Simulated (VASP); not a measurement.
Set up this calculation in VASP 6.6.1, as the native input.

```yaml
Task: band structure
Functional: PBEsol
Potentials_or_basis: VASP PAW PBE potentials, release 64 (W_sv, Ti_sv, C_s)
Cutoff: 400 eV
k_mesh: 7 × 7 × 7
Occupations: fermi-dirac, width 0.1 eV
Spin: spin-orbit coupling, no magnetisation
Further_INCAR_settings: ALGO = Fast; EDIFF = 1e-07; NBANDS = 48
```

The structure of TiWC2 lies in POSCAR:

```
TiWC2
5.357
    0.286433596211      0.165372513870      0.943719162143
   -0.286433596211      0.165372513870      0.943719162143
    0.000000000000     -0.330745027758      0.943719162143
W Ti C
1 1 2
Direct
    0.0000000000      0.0000000000      0.0000000000
    0.5000000000      0.5000000000      0.5000000000
    0.7506280000      0.7506280000      0.7506280000
    0.2493720000      0.2493720000      0.2493720000
```

The cell comes from a database or a generator and needn't be the stable form of this composition.

The input as run:

INCAR

```
PREC = Accurate ; ENCUT = 400
EDIFF = 1E-7 ; ISMEAR = -1
SIGMA = 0.1 ; LREAL = F
LASPH = T ; NELM = 80
ALGO = Fast ; ISIF = 2
LWAVE = F ; LCHARG = F
LNONCOLLINEAR = T ; MAGMOM = 0 0 0 0 0 0 0 0 0 0 0 0
LORBIT = 11 ; LSORBIT = T
GGA_COMPAT = F ; LMAXMIX = 4
GGA = PS ; NBANDS = 48
```

KPOINTS

```
Automatic mesh
0
Gamma
  7 7 7
```

KPOINTS_OPT

```
path GLB1,BZGX,QFP1Z,LP
10
line-mode
reciprocal
 0.0000000000  0.0000000000  0.0000000000  G
 0.5000000000  0.0000000000  0.0000000000  L

 0.5000000000  0.0000000000  0.0000000000  L
 0.5000000000  0.1871381754 -0.1871381754  B1

 0.8128618246  0.5000000000  0.1871381754  B
 0.5000000000  0.5000000000  0.5000000000  Z

 0.5000000000  0.5000000000  0.5000000000  Z
 0.0000000000  0.0000000000  0.0000000000  G

 0.0000000000  0.0000000000  0.0000000000  G
 0.3435690877  0.0000000000 -0.3435690877  X

 0.6564309123  0.3435690877  0.0000000000  Q
 0.5000000000  0.5000000000  0.0000000000  F

 0.5000000000  0.5000000000  0.0000000000  F
 0.6564309123  0.6564309123  0.1871381754  P1

 0.6564309123  0.6564309123  0.1871381754  P1
 0.5000000000  0.5000000000  0.5000000000  Z

 0.5000000000  0.0000000000  0.0000000000  L
 0.8128618246  0.3435690877  0.3435690877  P
```

Potentials or basis: VASP PAW PBE potentials, release 64 (W_sv, Ti_sv, C_s).

Run with:

```sh
$ cat potpaw_PBE.64/W_sv/POTCAR potpaw_PBE.64/Ti_sv/POTCAR potpaw_PBE.64/C_s/POTCAR > POTCAR
$ mpirun -np 1 vasp_ncl > vasp.out
```

Results of the run:

* Pressure: -8.4 GPa
* Largest force: 0.073 eV/Å
* Valence electrons inside the program's atomic spheres: W 12.10; Ti 10.40; C 3.76

Caveat: the PAW data sets were made with another functional, which shifts forces and pressure a little.

Run time: 15 min on 1 thread of Intel(R) Xeon(R) Platinum 8559C (Emerald Rapids), with other jobs on the host, peak memory 0.47 GiB.
